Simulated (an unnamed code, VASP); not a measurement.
**RbBr: VASP beside the unnamed code**

Wanted: the spread between two codes on one cell, functional and k mesh. The cell is taken from a series of runs on this material, whose earlier steps may have relaxed, scaled, displaced or heated it; both programs get it as it stands.

Program: the unnamed code. Level of theory: plane waves, with VASP 6.6.1 beside it; PBEsol. Results are calculated unless marked as measured.

**1. Starting point**

It takes space group Fm-3m (No. 225, cubic). The conventional cell has a = 6.850 Å, b = 6.850 Å, c = 6.850 Å, α = 90.00°, β = 90.00°, γ = 90.00°. Nearest to Rb lie 6 Br at 3.42 Å. Nearest to Br lie 6 Rb at 3.42 Å. Farther neighbours and most contacts between anions are not listed.

**2. The unnamed code: single point, PBEsol**

The unnamed code runs on its default PAW (the set named soft_2) files.

With cell and atoms fixed, the geometry can't cause a difference; cores, projectors, grids and the points listed under the comparison can.

The input, input.yaml:

```yaml
crystal:
  lattice:
    - [0.0, 3.4249254415, 3.4249254415]
    - [3.4249254415, 0.0, 3.4249254415]
    - [3.4249254415, 3.4249254415, 0.0]
  atoms:
    - { symbol: Rb, position: [0.0, 0.0, 0.0] }
    - { symbol: Br, position: [0.5, 0.5, 0.5] }
kpoints:
  mp_grid: { grid: [6, 6, 6] }
  band_path:
    path:
      - [[0.0, 0.0, 0.0], [0.5, 0.0, 0.5], [0.5, 0.25, 0.75], [0.375, 0.375, 0.75], [0.0, 0.0, 0.0], [0.5, 0.5, 0.5], [0.625, 0.25, 0.625], [0.5, 0.25, 0.75], [0.5, 0.5, 0.5], [0.375, 0.375, 0.75]]
      - [[0.625, 0.25, 0.625], [0.5, 0.0, 0.5]]
    npoints: 6
scf:
  occupations: { method: fixed }
  n_extra_bands: 6
hamiltonian:
  xc: pbesol
  pseudopotentials: { kind: paw }
output:
  optics:
    e_range: [0, 14]
    de: 0.025
    sigma: 0.1
    nscf_kmesh: { grid: [8, 8, 8] }
    kdotp_interpolation: "on"
    bands: { spectra_wanted_up_to: 14 }
  write_bands: true
```

Command:

```console
dft run input.yaml --threads 4 --pin off --max-ram 8192MiB --backend cpu --events-out ev --progress --plain --runs-dir out
```

Numbers of over 12 decimals in the logs are rounded to 6 here.

Output:

```text
scf.n_extra_bands = 6 over 8 filled bands (N_el = 16.0): the run solves 14 bands
Engine: dft, x86_64-unknown-linux-gnu
Pseudopotentials: kind: paw
Pseudopotential: Rb, paw, valence charge 9, recommended cutoff 420 eV (normal), Rb.paw
Pseudopotential: Br, paw, valence charge 7, recommended cutoff 420 eV (normal), Br.paw
Functional definition: PBEsol
  exchange = pbesol_x
  correlation = pbesol_c
Crystal: 2 atoms, lattice volume = 80.350 Å³
Basis set: ecut = 420 eV, 1591 PW (Γ)
Bands: 14, of which v1, the nominal top of the filled ones, is band 8 counted from 1 (7 counted from 0)
Symmetry: 48 space group operations
Space group: Fm-3m (ITA 225), of the structure as read, at distance tolerance 4.3e-5 Å
k-points: 16 of 216
Non-local potential: Rb, projectors of the file, l = 0: 3, l = 1: 2, l = 2: 2
Non-local potential: Br, projectors of the file, l = 0: 2, l = 1: 2, l = 2: 2
PAW form: soft (Blöchl's): semilocal exchange-correlation on the pseudo side does not see the compensation charge
PAW frozen core: Rb, regenerated for the run's functional, and the local potential with it (the file was generated under x = pbe(κ = 0.804, μ = 0.219515), c = pbe(β = 0.066725))
PAW frozen core: Br, regenerated for the run's functional, and the local potential with it (the file was generated under x = pbe(κ = 0.804, μ = 0.219515), c = pbe(β = 0.066725))
PAW one-centre angular grid: Rb, 110 points (default); XC on 64 Gauss nodes
PAW one-centre angular grid: Br, 110 points (default); XC on 64 Gauss nodes
Initial density: superposition of atomic densities (neutral atoms: chi_scale 0, normalization atom), corrected by the library's trained network
Initial wavefunctions: pseudopotential atomic-orbital guess
Functional: x = pbesol(κ = 0.804, μ = 0.123457), c = pbesol(β = 0.046)
SCF iter   1: F=—  HF=-5956.950341 eV  |F-HF|=—  |Δ(HF+E_count)|=         —  Δρ=1.45e-3  dr2=2.61e-3  ethr=1.77e-3  ⟨swp⟩=6.1  Hψ=1204  notcnv=0  defer=60
preconditioner: auto → none  [insulator: Δε(μ)=4.191 eV  Ē_g=13.914 eV  n_scr=14 (ndim 8)  ℏωp=15.5 eV  f_vac=0.082  ε∞_Penn≈2.2]
SCF iter   2: F=—  HF=-5956.950089 eV  |F-HF|=—  |Δ(HF+E_count)|=   2.52e-4  Δρ=6.26e-4  dr2=1.73e-4  ethr=1.63e-5  ⟨swp⟩=2.5  Hψ=477  notcnv=0  defer=63
SCF iter   3: F=—  HF=-5956.950137 eV  |F-HF|=—  |Δ(HF+E_count)|=   4.80e-5  Δρ=2.49e-4  dr2=3.29e-5  ethr=1.08e-6  ⟨swp⟩=2.3  Hψ=305  notcnv=0  defer=61
SCF iter   4: F=—  HF=-5956.950149 eV  |F-HF|=—  |Δ(HF+E_count)|=   1.24e-5  Δρ=1.55e-5  dr2=1.20e-7  ethr=2.05e-7  ⟨swp⟩=2.4  Hψ=289  notcnv=0  defer=58
SCF iter   5: F=—  HF=-5956.950140 eV  |F-HF|=—  |Δ(HF+E_count)|=   8.82e-6  Δρ=4.19e-6  dr2=4.44e-9  ethr=7.53e-10  ⟨swp⟩=2.4  Hψ=342  notcnv=0  defer=37
SCF iter   6: F=—  HF=-5956.950140 eV  |F-HF|=—  |Δ(HF+E_count)|=   1.36e-8  Δρ=4.88e-7  dr2=6.30e-11  ethr=2.78e-11  ⟨swp⟩=2.0  Hψ=313  notcnv=0  defer=37
SCF iter   7: F=-5956.950140 eV  HF=-5956.950140 eV  |F-HF|=5.46e-12  |Δ(HF+E_count)|=  1.36e-11  Δρ=1.30e-7  dr2=3.86e-12  ethr=1.00e-12  ⟨swp⟩=9.7  Hψ=1201  notcnv=0
SCF 1 converged in 7 iterations: F = -5956.950140 eV  dr2 = 3.86e-12
  greatest PAW one-centre occupation: 0.973 electrons in one spin orbital (limit 2), on the Rb atom at site 0 (counted from 0), in its partial waves of l = 0
NSCF: frozen V_eff on 62 k-points
NSCF: frozen V_eff on 29 k-points
output.optics: what the bands over the 30 summed would add to eps1, eps2 and the energy-loss function is held between a lower and an upper bound (6 Lanczos steps). eps1, eps2 and their loss function (loss_summed_bands) are given on every row as the summed bands alone make them. Along an axis, on a row where the two bounds hold the loss function to about 1 % of the greater of itself and 0.5 % of |1/eps|, its cell (loss_completed) is given, with the completed eps1 and eps2 that it is formed of (a cell that is left empty reads nan in the table and null in the record). The two bounds hold it so along every axis on all 561 rows up to 14.000 eV. [rest of the remark cut]
SCF converged after 7 iterations
Free energy (F): -5956.950140 eV
Harris-Foulkes:  -5956.950140 eV  (|F-HF|=5.46e-12)
Internal energy: -5956.950140 eV  (E = F + TS)
E sigma→0 (E₀):  -5956.950140 eV
Fermi energy:    1.135180 eV
--- Per-component energies (eV) ---
  E_band       = -108.162455
  E_kinetic    = 327.111222
  E_local      = -800.362392  (includes V_loc(G=0)·N_el)
  E_nonlocal   = 245.161659
  E_hartree    = 205.433710
  E_xc         = -391.688671
  E_vxc        = -241.241632  (∫ρ·V_xc dr)
  E_paw        = -4772.015548  (= ΣΔE_a)
  E_vpaw       = -49.698743  (= ΣTr[D̂ρ^β])
  E_aug_tail   = -0.000001  (compensation charges beyond the density's cutoff)
  E_ewald      = -770.806062
  E_core_change = 0.215941  (= ΣΔE_core)
  E_smearing   = -0.000000  (= −TS)
  E_closure    = -0.000000  (closes the sum)
  Σ components = -5956.950140   (vs F -5956.950140, Δ=0.00e0)
--- Band table (eV; the first three rows and the last of 16) ---
  k-point 0: bands = [... 4 lower, -7.2984, 1.1352, 1.1352, 1.1352, 5.3535, 8.3425, 8.3425, 8.3425, ... 2 higher]
  k-point 1: bands = [... 4 lower, -7.2869, 0.8197, 1.0380, 1.0380, 6.0039, 8.1931, 8.6725, 8.6725, ... 2 higher]
  k-point 2: bands = [... 4 lower, -7.2641, 0.3252, 0.8567, 0.8567, 7.2555, 8.3398, 9.5925, 9.5925, ... 2 higher]
  k-point 15: bands = [... 4 lower, -7.3038, 0.7089, 0.7121, 0.8662, 7.3398, 8.9084, 9.0110, 10.0076, ... 2 higher]
```

The job ended after 4.2 s (4 threads of Intel Xeon Platinum 8488C (Sapphire Rapids), shared host; peak memory 0.66 GiB).

In the SCF lines HF is the Harris–Foulkes energy and dr2 the Hartree energy of the density residual, in eV; the loop may stop once dr2 is under the threshold and the program's other checks hold. Hψ counts applications of the Hamiltonian.

**3. VASP: single point, PBEsol**

The same cell, functional and mesh now go to VASP, with its own data sets.

Lines of VASP's logs that name or quote its potential files are left out.

The input, INCAR:

```
PREC     = Accurate       # precision mode
ENCUT    = 520            # plane-wave cutoff, eV
EDIFF    = 1E-6           # SCF threshold, eV
ISMEAR   = 0              # smearing method
SIGMA    = 0.01           # smearing width, eV
LREAL    = F              # projectors in reciprocal space
LASPH    = T              # aspherical terms in the spheres
NELM     = 80             # most SCF steps
ALGO     = Normal         # electronic algorithm
ISIF     = 2              # what is computed and relaxed
LWAVE    = F              # write WAVECAR
LCHARG   = F              # write CHGCAR
GGA      = PS             # functional
NBANDS   = 15             # bands
```

The input, POSCAR:

```
RbBr
1.0
    0.0000000000      3.4249254415      3.4249254415
    3.4249254415      0.0000000000      3.4249254415
    3.4249254415      3.4249254415      0.0000000000
Rb Br
1 1
Direct
    0.0000000000      0.0000000000      0.0000000000
    0.5000000000      0.5000000000      0.5000000000
```

The input, KPOINTS:

```
regular mesh
0
Gamma
  6 6 6
```

Potentials, in the order of the species: Rb_sv and Br (PBE family, release 64).

Command:

```console
mpirun -np 1 vasp_std > vasp.out
```

Output:

```text
[banner, memory and clock lines left out]
POSCAR found type information on POSCAR RbBr
 POSCAR found :  2 types and       2 ions
|                                                                             |
|                                                                             |
|     You enforced a specific xc type in the INCAR file but a different       |
|     [... a line on the potential file left out ...]
|     I HOPE YOU KNOW WHAT YOU ARE DOING!                                     |
|                                                                             |

 LDA part: xc-table for (Slater+PW92), standard interpolation
 POSCAR, INCAR and KPOINTS ok, starting setup
 FFT: planning ... GRIDC
 FFT: planning ... GRID_SOFT
 FFT: planning ... GRID
 WAVECAR not read
 entering main loop
N       E                     dE             d eps       ncg     rms          rms(c)
DAV:   1     0.824543742245E+02    0.82454E+02   -0.65138E+03   480   0.904E+02
DAV:   2    -0.343412557824E+00   -0.82798E+02   -0.76190E+02   681   0.159E+02
DAV:   3    -0.640081767856E+01   -0.60574E+01   -0.60321E+01   635   0.448E+01
DAV:   4    -0.655896307199E+01   -0.15815E+00   -0.15813E+00   747   0.697E+00
DAV:   5    -0.655991123667E+01   -0.94816E-03   -0.94816E-03   649   0.558E-01    0.278E+00
DAV:   6    -0.636156890569E+01    0.19834E+00   -0.23785E-01   578   0.227E+00    0.182E+00
DAV:   7    -0.634496730153E+01    0.16602E-01   -0.10323E-01   627   0.159E+00    0.922E-01
DAV:   8    -0.635470515251E+01   -0.97379E-02   -0.12293E-02   524   0.636E-01    0.103E-01
DAV:   9    -0.635501108612E+01   -0.30593E-03   -0.53455E-04   648   0.116E-01    0.596E-02
DAV:  10    -0.635537918512E+01   -0.36810E-03   -0.48004E-04   494   0.114E-01    0.212E-02
DAV:  11    -0.635538223079E+01   -0.30457E-05   -0.23369E-05   614   0.249E-02    0.781E-03
DAV:  12    -0.635538839808E+01   -0.61673E-05   -0.95532E-06   515   0.167E-02    0.135E-03
DAV:  13    -0.635538860474E+01   -0.20666E-06   -0.29210E-07   520   0.318E-03
   1 F= -.63553886E+01 E0= -.63553886E+01  d E =-.137826E-11
```

From OUTCAR (step 3):

```text
 ion  position               nearest neighbor table
   1  0.000  0.000  0.000-   2 3.42   2 3.42   2 3.42   2 3.42   2 3.42   2 3.42
   2  0.500  0.500  0.500-   1 3.42   1 3.42   1 3.42   1 3.42   1 3.42   1 3.42

----------------------------------------------------------------------------------------

  volume of cell :      80.3495

  direct lattice vectors                    reciprocal lattice vectors
     0.000000000  3.424925442  3.424925442    -0.145988579  0.145988579  0.145988579
     3.424925442  0.000000000  3.424925442     0.145988579 -0.145988579  0.145988579
     3.424925442  3.424925442  0.000000000     0.145988579  0.145988579 -0.145988579

 Following reciprocal coordinates:
            Coordinates               Weight
  0.000000  0.000000  0.000000      1.000000
  0.166667  0.000000  0.000000      8.000000
  0.333333  0.000000  0.000000      8.000000
  0.500000  0.000000  0.000000      4.000000
  0.166667  0.166667  0.000000      6.000000
  0.333333  0.166667  0.000000     24.000000
  0.500000  0.166667  0.000000     24.000000
 -0.333333  0.166667  0.000000     24.000000
 -0.166667  0.166667  0.000000     12.000000
  0.333333  0.333333  0.000000      6.000000
  0.500000  0.333333  0.000000     24.000000
 -0.333333  0.333333  0.000000     12.000000
  0.500000  0.500000  0.000000      3.000000
  0.500000  0.333333  0.166667     24.000000
 -0.333333  0.333333  0.166667     24.000000
 -0.333333  0.500000  0.166667     12.000000
   k-points           NKPTS =     16   k-points in BZ     NKDIM =     16   number of bands    NBANDS=     15
   number of dos      NEDOS =    301   number of ions     NIONS =      2
   total plane-waves  NPLWV =  46656
   dimension x,y,z NGX =    36 NGY =   36 NGZ =   36
   dimension x,y,z NGXF=    72 NGYF=   72 NGZF=   72
   ions per type =               1   1
   NGX,Y,Z   is equivalent  to a cutoff of  12.36, 12.36, 12.36 a.u.
   NGXF,Y,Z  is equivalent  to a cutoff of  24.71, 24.71, 24.71 a.u.
 SYSTEM =  unknown system
   PREC   = accura    normal or accurate (medium, high low for compatibility)
[...]
12       6.6159      0.00000
     13       7.6893      0.00000
     14       7.6893      0.00000
     15       9.6952      0.00000

 k-point     4 :       0.5000    0.0000    0.0000
  band No.  band energies     occupation
      1     -26.1800      2.00000
      2     -14.0757      2.00000
      3     -10.2854      2.00000
      4     -10.2854      2.00000
      5     -10.2315      2.00000
      6      -2.8585      2.00000
      7      -2.2045      2.00000
      8      -2.2045      2.00000
      9       4.8357      0.00000
     10       5.7791      0.00000
     11       7.6011      0.00000
     12       7.6011      0.00000
     13       8.2352      0.00000
     14       8.2352      0.00000
     15       9.0062      0.00000

 k-point     5 :       0.1667    0.1667    0.0000
  band No.  band energies     occupation
      1     -26.1866      2.00000
      2     -14.0409      2.00000
      3     -10.2961      2.00000
      4     -10.2961      2.00000
      5     -10.2538      2.00000
      6      -2.2740      2.00000
      7      -1.8949      2.00000
      8      -1.8949      2.00000
      9       3.1289      0.00000
     10       4.7360      0.00000
     11       6.0562      0.00000
     12       6.0562      0.00000
     13       6.4699      0.00000
     14       7.0673      0.00000
     15      10.2413      0.00000

 k-point     6 :       0.3333    0.1667    0.0000
  band No.  band energies     occupation
      1     -26.1826      2.00000
      2     -14.0450      2.00000
      3     -10.3075      2.00000
      4     -10.3047      2.00000
      5     -10.2691      2.00000
      6      -2.5283      2.00000
      7      -2.0614      2.00000
      8      -2.0087      2.00000
      9       4.0865      0.00000
     10       4.6262      0.00000
     11       6.7871      0.00000
     12       6.9463      0.00000
     13       7.0702      0.00000
     14       7.7323      0.00000
     15       9.7623      0.00000

------------------------ aborting loop because EDIFF is reached ----------------------------------------

  FORCE on cell =-STRESS in cart. coord.  units (eV):
  Direction    XX          YY          ZZ          XY          YZ          ZX
  --------------------------------------------------------------------------------------
  augment    -7.00657    -7.00657    -7.00657     0.00001     0.00001     0.00001
  -------------------------------------------------------------------------------------
  Total       -0.0002516     -0.0002516     -0.0002516     -0.0000000     -0.0000000      0.0000000
  in kB       -0.0050165     -0.0050165     -0.0050165     -0.0000000     -0.0000000      0.0000000
  external PRESSURE =      -0.0050165 kB  Pullay stress =       0.0000000 kB

 VOLUME and BASIS-vectors are now :
 -----------------------------------------------------------------------------
  energy-cutoff  :      520.00
  volume of cell :       80.35
      direct lattice vectors                 reciprocal lattice vectors
     0.000000000  3.424925442  3.424925442    -0.145988579  0.145988579  0.145988579
     3.424925442  0.000000000  3.424925442     0.145988579 -0.145988579  0.145988579
     3.424925442  3.424925442  0.000000000     0.145988579  0.145988579 -0.145988579

 POSITION                                       TOTAL-FORCE (eV/Angst)
 -----------------------------------------------------------------------------------
      0.00000      0.00000      0.00000         0.000000     -0.000000     -0.000000
      3.42493      3.42493      3.42493        -0.000000      0.000000      0.000000
 -----------------------------------------------------------------------------------
    total drift:                                0.000000      0.000000      0.000000

  FREE ENERGIE OF THE ION-ELECTRON SYSTEM (eV)
  ---------------------------------------------------
  free  energy   TOTEN  =        -6.3553886047 eV

  energy  without entropy=       -6.3553886047  energy(sigma->0) =       -6.35538860

[... 10 further parts left out ...]
```

The run ends at a pressure of 0.00 GPa.

**4. Side by side**

Known differences besides the potentials themselves: fixed occupations in the unnamed code, narrow Gaussian smearing in VASP; the cutoff is 420 eV in the unnamed code and 520 eV in VASP; the unnamed code makes its cores anew for this functional, VASP keeps those of its PBE data sets. Total energies have different zeros and are not compared.

Compared:

| quantity | unnamed code | VASP | difference |
| --- | --- | --- | --- |
| gap on the k mesh (eV) | 4.218 | 4.216 | +0.003 |

A gap on the mesh is an upper bound, since the band edges may lie between its points.

**5. What came out**

```
difference in gap on the k mesh (single point, PBEsol) : 0.0027 eV
```

In words: The difference in gap on the k mesh is 0.0027 eV (single point, PBEsol), within the 0.08 eV picked in this series as the mark of a large difference. Such differences can come from data sets, numerical settings and the points named under the comparisons, not from the functional's error against experiment.

[Lines on the potential files, build, host, timing and source positions are cut from VASP's logs without a mark.]

[Logs are printed without paths, hosts, clocks, repeated set-up lines and the standing remarks that a program may print on its own settings, such as how far it seeks lower states.]

[Hosts, paths, dates, database ids (printed as entryN), source tags and the programs' standing remarks are cut or masked in the printed files.]

[VASP runs that did not converge can be left out without a line of their own.]
